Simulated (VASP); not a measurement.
# LiMg3 (P-6m2) in VASP: further runs

Runs on LiMg3. Level: r2SCAN+D3(BJ). Tasks: single point.

Everything below comes from runs of VASP 6.6.1. Logs are shortened: lines on timing, memory, paths and dates and some standing lists are left out, and cuts for length are marked.

## 1. The cell of the first run

It takes space group P-6m2 (No. 187, hexagonal). Conventional cell: a = 3.146 Å, b = 3.146 Å, c = 10.122 Å, α = 90.00°, β = 90.00°, γ = 120.00°. Within 4.0 Å of Li (site symmetry -6m2) lie 6 Mg at 3.05 Å and 6 Li at 3.15 Å. Within 4.1 Å of Mg (site symmetry -6m2) lie 12 Mg at 3.15 to 3.18 Å. Mg (site symmetry 3m) has 3 Li at 3.05 Å and 9 Mg at 3.15 to 3.18 Å within 4.0 Å.

## 2. Single point, r2SCAN+D3(BJ)

The input, POSCAR:

```
LiMg3
1.0
    3.1461740000      0.0000000000      0.0000000000
   -1.5730870000      2.7246666087      0.0000000000
    0.0000000000      0.0000000000     10.1216000000
Li Mg
1 3
Direct
    0.6666666667      0.3333333333      0.5000000000
    0.6666666667      0.3333333333      0.0000000000
    0.0000000000      0.0000000000      0.7425650000
    0.0000000000      0.0000000000      0.2574350000
```

The input, INCAR.step1:

```
SYSTEM = LiMg3
PREC     = Accurate       ! precision mode
ENCUT    = 520            ! plane-wave cutoff, eV
ISMEAR   = -1             ! smearing method
SIGMA    = 0.5            ! smearing width, eV
LREAL    = .FALSE.        ! projectors in reciprocal space
LASPH    = .TRUE.         ! aspherical terms in the spheres
NELM     = 100            ! most SCF steps
NBANDS   = 12             ! bands
GGA      = PE             ! functional
ALGO     = Normal         ! electronic algorithm
EDIFF    = 1E-4           ! SCF threshold, eV
LWAVE    = .TRUE.         ! write WAVECAR
LCHARG   = .FALSE.        ! write CHGCAR
```

The input, INCAR.step2:

```
SYSTEM = LiMg3
PREC     = Accurate       ! precision mode
ENCUT    = 520            ! plane-wave cutoff, eV
EDIFF    = 1E-7           ! SCF threshold, eV
ISMEAR   = -1             ! smearing method
SIGMA    = 0.5            ! smearing width, eV
LREAL    = .FALSE.        ! projectors in reciprocal space
LASPH    = .TRUE.         ! aspherical terms in the spheres
NELM     = 100            ! most SCF steps
ALGO     = Normal         ! electronic algorithm
ISIF     = 2              ! what is computed and relaxed
LWAVE    = .FALSE.        ! write WAVECAR
LCHARG   = .FALSE.        ! write CHGCAR
METAGGA  = R2SCAN         ! meta-GGA
LMIXTAU  = .TRUE.       
IVDW     = 12             ! dispersion correction
VDW_S6   = 1.0          
VDW_S8   = 0.78981345   
VDW_A1   = 0.49484001   
VDW_A2   = 5.73083694   
NBANDS   = 12             ! bands
ISTART   = 1
```

The input, KPOINTS:

```
regular mesh
0
G
  8 8 3
  0 0 0
```

Potentials or basis: VASP PAW PBE potentials, release 64 (Li_sv, Mg).

On the command line:

```bash
$ cat potpaw_PBE.64/Li_sv/POTCAR potpaw_PBE.64/Mg/POTCAR > POTCAR
$ cp INCAR.step1 INCAR
$ mpirun -np 1 vasp_std > vasp.out
$ cp INCAR.step2 INCAR
$ mpirun -np 1 vasp_std > vasp.out
```

OUTCAR:

```text
SYSTEM = LiMg3
   PREC = Accurate
   ENCUT = 520
   EDIFF = 1E-7
   ISMEAR = -1
   LREAL = .FALSE.
   LASPH = .TRUE.
   NELM = 100
   ISIF = 2
   METAGGA = R2SCAN
   IVDW = 12
   ISTART = 1
 IVDW          = 12

 ion  position               nearest neighbor table
   1  0.667  0.333  0.500-   3 3.05   4 3.05   3 3.05   4 3.05   3 3.05   4 3.05
   2  0.667  0.333  0.000-   3 3.18   4 3.18   3 3.18   4 3.18   3 3.18   4 3.18
   3  0.000  0.000  0.743-   1 3.05   1 3.05   1 3.05   2 3.18   2 3.18   2 3.18
   4  0.000  0.000  0.257-   1 3.05   1 3.05   1 3.05   2 3.18   2 3.18   2 3.18

  LATTYP: Found a hexagonal cell.
 ALAT       =     3.1461740000
 C/A-ratio  =     3.2171138659

  Lattice vectors:

 A1 = (   3.1461740000,   0.0000000000,   0.0000000000)
 A2 = (  -1.5730870000,   2.7246666087,   0.0000000000)
 A3 = (   0.0000000000,   0.0000000000,  10.1216000000)

Analysis of symmetry for initial positions (statically):
=====================================================================
 Subroutine PRICEL returns:
 Original cell was already a primitive cell.

 Routine SETGRP: Setting up the symmetry group for a
 hexagonal supercell.

 Subroutine GETGRP returns: Found 12 space group operations
 (whereof 12 operations were pure point group operations)
 out of a pool of 24 trial point group operations.

The static configuration has the point symmetry D_3h.

Analysis of symmetry for dynamics (positions and initial velocities):
=====================================================================
 Subroutine PRICEL returns:
 Original cell was already a primitive cell.

 Routine SETGRP: Setting up the symmetry group for a
 hexagonal supercell.

 Subroutine GETGRP returns: Found 12 space group operations
 (whereof 12 operations were pure point group operations)
 out of a pool of 24 trial point group operations.

The dynamic configuration has the point symmetry D_3h.

 Subroutine INISYM returns: Found 12 space group operations
 (whereof 12 operations are pure point group operations),
 and found     1 'primitive' translations

----------------------------------------------------------------------------------------

                                     Primitive cell

  volume of cell :      86.7651

  direct lattice vectors                    reciprocal lattice vectors
     3.146174000  0.000000000  0.000000000     0.317846375  0.183508690  0.000000000
[... 96 lines left out ...]
   NELECT =       9.0000    total number of electrons
   NUPDOWN=      -1.0000    fix difference up-down
   EMIN   =  10.00;   EMAX   =-10.00  energy-range for DOS
   EFERMI =   0.00;   METHOD = LEGACY
   ISMEAR =    -1;   SIGMA  =   0.50  broadening in eV -4-tet -1-fermi 0-gaus
   EFERMI_NEDOS =   21; number of points for ismear=-14 and -15
   IALGO  =     38    algorithm
   IMIX   =      4    mixing-type and parameters
     AMIX     =   0.40;   BMIX     =  1.00
     AMIX_MAG =   1.60;   BMIX_MAG =  1.00
  volume/ion in A,a.u.               =      21.69       146.38
  Fermi-wavevector in a.u.,A,eV,Ry     =   0.769202  1.453582  8.050189  0.591672
  Thomas-Fermi vector in A             =   1.870140
   LORBIT       =      0    0 simple, 1 ext, 2 COOP (PROOUT), +10 PAW based schemes
   METAGGA = R2SCAN    functional components
   LHFCALC =     F    Hartree Fock is set to
   AEXX    =    0.0000 exact exchange contribution
   IVDW    =    12    specifies the selected vdW correction
   LEPSILON=     F    determine dielectric tensor
   LRPA    =     F    only Hartree local field effects (RPA)
 non-spin polarized calculation
  energy-cutoff  :      520.00
  volume of cell :       86.77
 maximum number of plane-waves:      2359
 NGX is ok and might be reduce to    24
   NGX = 11   NGY = 11   NGZ = 37

 number of electron       9.0000002 magnetization

 Free energy of the ion-electron system (eV)
  ---------------------------------------------------
  ext. energy  EPLUGINS =         0.00000000
  ---------------------------------------------------
  free energy    TOTEN  =       -15.53420238 eV

  energy without entropy =      -14.31266383  energy(sigma->0) =      -14.92343311

 E-fermi :   2.2384     XC(G=0):  -8.7786

 val. band max:        2.2344556510   @ k =   0.3750   0.1250   0.3333
 cond. band min:       2.2606428509   @ k =   0.5000  -0.0000   0.0000
 fundamental gap:      0.0261871999
 Fermi energy:         2.2384353833

 k-point     1 :       0.0000    0.0000    0.0000
  band No.  band energies     occupation
      1     -45.7827      2.00000
      2      -4.8376      2.00000
      3      -3.5131      1.99998
      4      -2.2529      1.99975
      5       0.8647      1.87955
      6       2.4301      0.81068
      7       8.3672      0.00001
      8       9.1981      0.00000
      9      14.4469      0.00000
     10      14.4472      0.00000
     11      14.7727      0.00000
     12      14.7727      0.00000
[... 271 lines left out ...]
 k-point    20 :       0.3750    0.2500    0.3333
  band No.  band energies     occupation
      1     -45.7723      2.00000
      2       1.2461      1.75835
      3       1.4676      1.64741
      4       1.9774      1.25527
      5       2.3740      0.86528
      6       3.5523      0.13475
      7       4.0064      0.05662
      8       4.3066      0.03146
      9       5.3680      0.00382
     10       5.7844      0.00166
     11       6.0406      0.00100
     12       7.2353      0.00009

------------------------ aborting loop because EDIFF is reached ----------------------------------------

 Edisp (eV)   -0.49038

 E8    (eV) :    -0.1671

  FORCE on cell =-STRESS in cart. coord.  units (eV):
  Direction    XX          YY          ZZ          XY          YZ          ZX
  --------------------------------------------------------------------------------------
  -------------------------------------------------------------------------------------
  Total      -0.06625    -0.06625    -0.27360     0.00000     0.00000     0.00000
  in kB      -1.22333    -1.22333    -5.05227     0.00000     0.00000     0.00000
  external pressure =       -2.50 kB  Pullay stress =        0.00 kB

 VOLUME and BASIS-vectors are now :
 -----------------------------------------------------------------------------
  energy-cutoff  :      520.00
  volume of cell :       86.77
      direct lattice vectors                 reciprocal lattice vectors
     3.146174000  0.000000000  0.000000000     0.317846375  0.183508690  0.000000000
    -1.573087000  2.724666609  0.000000000     0.000000000  0.367017380  0.000000000
     0.000000000  0.000000000 10.121600000     0.000000000  0.000000000  0.098798609

 POSITION                                       TOTAL-FORCE (eV/Angst)
 -----------------------------------------------------------------------------------
      1.57309      0.90822      5.06080        -0.000000     -0.000000      0.000000
      1.57309      0.90822      0.00000        -0.000000     -0.000000      0.000000
      0.00000      0.00000      7.51595         0.000000      0.000000      0.051626
      0.00000      0.00000      2.60565         0.000000      0.000000     -0.051626
 -----------------------------------------------------------------------------------
    total drift:                               -0.000002      0.000001      0.000000

  FREE ENERGIE OF THE ION-ELECTRON SYSTEM (eV)
  ---------------------------------------------------
  free  energy   TOTEN  =       -16.0245849275 eV

  energy  without entropy=      -14.8030463815  energy(sigma->0) =      -15.41381565
```

OUTCAR.step1:

```text
SYSTEM = LiMg3
   PREC = Accurate
   ENCUT = 520
   ISMEAR = -1
   LREAL = .FALSE.
   LASPH = .TRUE.
[... 522 lines left out ...]
      1.57309      0.90822      0.00000         0.000000      0.000000      0.000000
      0.00000      0.00000      7.51595        -0.000000      0.000000     -0.005604
      0.00000      0.00000      2.60565        -0.000000      0.000000      0.005604
 -----------------------------------------------------------------------------------
    total drift:                               -0.000000      0.000000      0.000000

  FREE ENERGIE OF THE ION-ELECTRON SYSTEM (eV)
  ---------------------------------------------------
  free  energy   TOTEN  =        -7.1838222785 eV

  energy  without entropy=       -5.8610110774  energy(sigma->0) =       -6.52241668
```

OSZICAR.step1:

```text
N       E                     dE             d eps       ncg     rms          rms(c)
DAV:   1     0.124857669377E+02    0.12486E+02   -0.32878E+03   480   0.570E+02
DAV:   2    -0.452487831782E+01   -0.17011E+02   -0.16493E+02   604   0.973E+01
DAV:   3    -0.740530762775E+01   -0.28804E+01   -0.28566E+01   868   0.215E+01
DAV:   4    -0.745693112556E+01   -0.51623E-01   -0.51552E-01   600   0.464E+00
DAV:   5    -0.745822918496E+01   -0.12981E-02   -0.12979E-02   684   0.615E-01    0.155E+00
DAV:   6    -0.720608138956E+01    0.25215E+00   -0.15086E+00   568   0.273E+00    0.825E-01
DAV:   7    -0.719171263273E+01    0.14369E-01   -0.24471E-02   612   0.571E-01    0.506E-01
DAV:   8    -0.718423973005E+01    0.74729E-02   -0.92373E-03   608   0.386E-01    0.934E-02
DAV:   9    -0.718382543192E+01    0.41430E-03   -0.95027E-04   588   0.155E-01    0.153E-02
DAV:  10    -0.718382227850E+01    0.31534E-05   -0.53579E-05   356   0.309E-02
   1 F= -.71838223E+01 E0= -.65224167E+01  d E =-.132281E+01
```

Wall time 2.3 min (1 thread of Intel Xeon 8259CL, shared host); peak memory 0.22 GiB.

What came out:

- Free energy: -16.0246 eV
- Largest force: 0.052 eV/Å
- Band gap on the k mesh: zero (an odd number of electrons rules out a gap without spin polarisation)
- Dispersion energy per atom: -0.123 eV

Forces on the atoms (eV/Å):
```
Li   0.000  0.000  0.000
Mg   0.000  0.000  0.000
Mg   0.000  0.000  0.052
Mg   0.000  0.000 -0.052
```

Caveat: the cutoff is under 1.25 times the usual one of these potentials, so pressure, stress and relaxed cells hold a basis-set (Pulay) error; three body term missing; so wide a smearing shifts energies and pressures; the PAW data sets were made with another functional, which shifts forces and pressure a little.

## 3. Single point, r2SCAN+D3(BJ)

POSCAR is that of step 2.

INCAR.step1, as its differences from that of step 2:

```diff
@@ -4,3 +4,3 @@
 ISMEAR   = -1             ! smearing method
-SIGMA    = 0.5            ! smearing width, eV
+SIGMA    = 0.3            ! smearing width, eV
 LREAL    = .FALSE.        ! projectors in reciprocal space
```

INCAR.step2, as its differences from that of step 2:

```diff
@@ -5,3 +5,3 @@
 ISMEAR   = -1             ! smearing method
-SIGMA    = 0.5            ! smearing width, eV
+SIGMA    = 0.3            ! smearing width, eV
 LREAL    = .FALSE.        ! projectors in reciprocal space
@@ -12,3 +12,3 @@
 LWAVE    = .FALSE.        ! write WAVECAR
-LCHARG   = .FALSE.        ! write CHGCAR
+LCHARG   = .TRUE.         ! write CHGCAR
 METAGGA  = R2SCAN         ! meta-GGA
@@ -20,2 +20,4 @@
 VDW_A2   = 5.73083694   
+LELF     = .TRUE.         ! ELF
+LVHAR    = .TRUE.       
 NBANDS   = 12             ! bands
```

KPOINTS is that of step 2.

Potentials or basis: VASP PAW PBE potentials, release 64 (Li_sv, Mg).

On the command line:

```bash
$ cat potpaw_PBE.64/Li_sv/POTCAR potpaw_PBE.64/Mg/POTCAR > POTCAR
$ cp INCAR.step1 INCAR
$ mpirun -np 1 vasp_std > vasp.out
$ cp INCAR.step2 INCAR
$ mpirun -np 1 vasp_std > vasp.out
```

It took 3.1 min on 1 thread of Intel Xeon 8259CL, shared host; peak memory 0.22 GiB.

It converged, with:

```yaml
Free_energy: -15.6340 eV
Largest_force: 0.066 eV/Å
Band_gap_on_the_k_mesh: zero (an odd number of electrons rules out a gap without spin polarisation)
Dispersion_energy_per_atom: -0.123 eV
```

Forces on the atoms (eV/Å):
```
Li   0.000  0.000  0.000
Mg   0.000  0.000  0.000
Mg   0.000  0.000  0.066
Mg   0.000  0.000 -0.066
```

Levels at points of the mesh, in eV from the Fermi level:
| k point | band 3 | band 4 | band 5 | band 6 | band 7 | band 8 |
| --- | --- | --- | --- | --- | --- | --- |
| (0.00, 0.00, 0.00) | -5.72 | -4.46 | -1.34 | 0.22 | 6.15 | 6.99 |
| (0.50, 0.00, 0.00) | -1.69 | -0.97 | -0.34 | 0.05 | 1.16 | 3.48 |

Caveat: the cutoff is under 1.25 times the usual one of these potentials, so pressure, stress and relaxed cells hold a basis-set (Pulay) error; three body term missing; so wide a smearing shifts energies and pressures; the PAW data sets were made with another functional, which shifts forces and pressure a little.

## 4. Single point, r2SCAN+D3(BJ)

POSCAR is that of step 3.

The input, INCAR.step1:

```
PREC = Accurate ; ENCUT = 520
ISMEAR = -1 ; SIGMA = 0.2
LREAL = F ; LASPH = T
NELM = 100 ; NBANDS = 12
GGA = PE ; ALGO = Normal
EDIFF = 1E-4 ; LWAVE = T
LCHARG = F
```

The input, INCAR.step2:

```
PREC = Accurate ; ENCUT = 520
EDIFF = 1E-7 ; ISMEAR = -1
SIGMA = 0.2 ; LREAL = F
LASPH = T ; NELM = 100
ALGO = Normal ; ISIF = 2
LWAVE = F ; LCHARG = F
METAGGA = R2SCAN ; LMIXTAU = T
IVDW = 12 ; VDW_S6 = 1.0
VDW_S8 = 0.78981345 ; VDW_A1 = 0.49484001
VDW_A2 = 5.73083694 ; NBANDS = 12
ISTART = 1
```

The input, KPOINTS:

```
Automatic mesh
0
Gamma
  8 8 3
```

On the command line:

```bash
$ cat potpaw_PBE.64/Li_sv/POTCAR potpaw_PBE.64/Mg/POTCAR > POTCAR
$ cp INCAR.step1 INCAR
$ mpirun -np 1 vasp_std > vasp.out
$ cp INCAR.step2 INCAR
$ mpirun -np 1 vasp_std > vasp.out
```

Wall time 2.6 min (1 thread of Intel Xeon 8259CL, shared host); peak memory 0.22 GiB.

It converged, with:

```yaml
Free_energy: -15.5075 eV
Largest_force: 0.080 eV/Å
Band_gap_on_the_k_mesh: zero (an odd number of electrons rules out a gap without spin polarisation)
Dispersion_energy_per_atom: -0.123 eV
```

Forces in eV/Å, atoms in the order of the input:
```
Li   0.000  0.000  0.000
Mg   0.000  0.000  0.000
Mg   0.000  0.000  0.080
Mg   0.000  0.000 -0.080
```

Levels at points of the mesh, in eV from the Fermi level:
```
           k point  band 2  band 3  band 4  band 5  band 6  band 7  band 8  band 9
(0.00, 0.00, 0.00)   -6.99   -5.68   -4.42   -1.30    0.25    6.19    7.02   12.27
(0.50, 0.00, 0.00)   -1.94   -1.64   -0.93   -0.30    0.09    1.20    3.51    4.06
```

Caveat: the cutoff is under 1.25 times the usual one of these potentials, so pressure, stress and relaxed cells hold a basis-set (Pulay) error; three body term missing; the PAW data sets were made with another functional, which shifts forces and pressure a little.

## 5. Single point, r2SCAN+D3(BJ)

POSCAR is that of step 4.

The input, INCAR.step1:

```
SYSTEM = LiMg3
PREC = Accurate
ENCUT = 520
ISMEAR = -1
SIGMA = 0.1
LREAL = .False.
LASPH = .True.
NELM = 60
NBANDS = 12
GGA = PE
ALGO = Normal
EDIFF = 1E-4
LWAVE = .True.
LCHARG = .False.
```

The input, INCAR.step2:

```
SYSTEM = LiMg3
PREC = Accurate
ENCUT = 520
EDIFF = 1E-6
ISMEAR = -1
SIGMA = 0.1
LREAL = .False.
LASPH = .True.
NELM = 60
ALGO = Normal
ISIF = 2
LWAVE = .False.
LCHARG = .True.
METAGGA = R2SCAN
LMIXTAU = .True.
IVDW = 12
VDW_S6 = 1.0
VDW_S8 = 0.78981345
VDW_A1 = 0.49484001
VDW_A2 = 5.73083694
LELF = .True.
LVHAR = .True.
NBANDS = 12
ISTART = 1
```

The input, KPOINTS:

```
regular mesh
0
Gamma
  8 8 3
  0 0 0
```

On the command line:

```bash
$ cat potpaw_PBE.64/Li_sv/POTCAR potpaw_PBE.64/Mg/POTCAR > POTCAR
$ cp INCAR.step1 INCAR
$ mpirun -np 1 vasp_std > vasp.out
$ cp INCAR.step2 INCAR
$ mpirun -np 1 vasp_std > vasp.out
```

It took 2.3 min on 1 thread of Intel Xeon 8259CL, shared host; peak memory 0.22 GiB.

It converged, with:

| Item | Value |
| --- | --- |
| Free energy | -15.4210 eV |
| Largest force | 0.097 eV/Å |
| Band gap on the k mesh | zero (an odd number of electrons rules out a gap without spin polarisation) |
| Dispersion energy per atom | -0.123 eV |

Forces on the atoms (eV/Å):
```
Li   0.000  0.000  0.000
Mg   0.000  0.000  0.000
Mg   0.000  0.000  0.097
Mg   0.000  0.000 -0.097
```

Levels at points of the mesh, in eV from the Fermi level:
| k point | band 1 | band 2 | band 3 | band 4 | band 5 | band 6 | band 7 | band 8 | band 9 | band 10 |
| --- | --- | --- | --- | --- | --- | --- | --- | --- | --- | --- |
| (0.00, 0.00, 0.00) | -47.96 | -6.93 | -5.64 | -4.38 | -1.26 | 0.29 | 6.23 | 7.07 | 12.30 | 12.30 |
| (0.50, 0.00, 0.00) | -47.95 | -1.89 | -1.59 | -0.89 | -0.27 | 0.13 | 1.24 | 3.56 | 4.11 | 4.49 |

Caveat: the cutoff is under 1.25 times the usual one of these potentials, so pressure, stress and relaxed cells hold a basis-set (Pulay) error; three body term missing; the PAW data sets were made with another functional, which shifts forces and pressure a little.

## 6. Overview

| smearing | gap on the mesh (eV) | largest force (eV/Å) |
| --- | --- | --- |
| fermi-dirac 0.5 eV | none | 0.05 |
| fermi-dirac 0.3 eV | none | 0.07 |
| fermi-dirac 0.2 eV | none | 0.08 |
| fermi-dirac 0.1 eV | none | 0.10 |

Alike in all rows: task single point; level r2SCAN+D3(BJ); potentials or basis VASP PAW PBE potentials, release 64 (Li_sv, Mg); no spin polarisation; cell as given; k mesh 8 × 8 × 3; cutoff (eV) 520.

Caveats: the cutoff is under 1.25 times the usual one of these potentials, so pressure, stress and relaxed cells hold a basis-set (Pulay) error; three body term missing; the PAW data sets were made with another functional, which shifts forces and pressure a little; so wide a smearing shifts energies and pressures (at least some runs).

Total energies depend on the potentials used, so only differences within one code and one set of settings carry meaning.
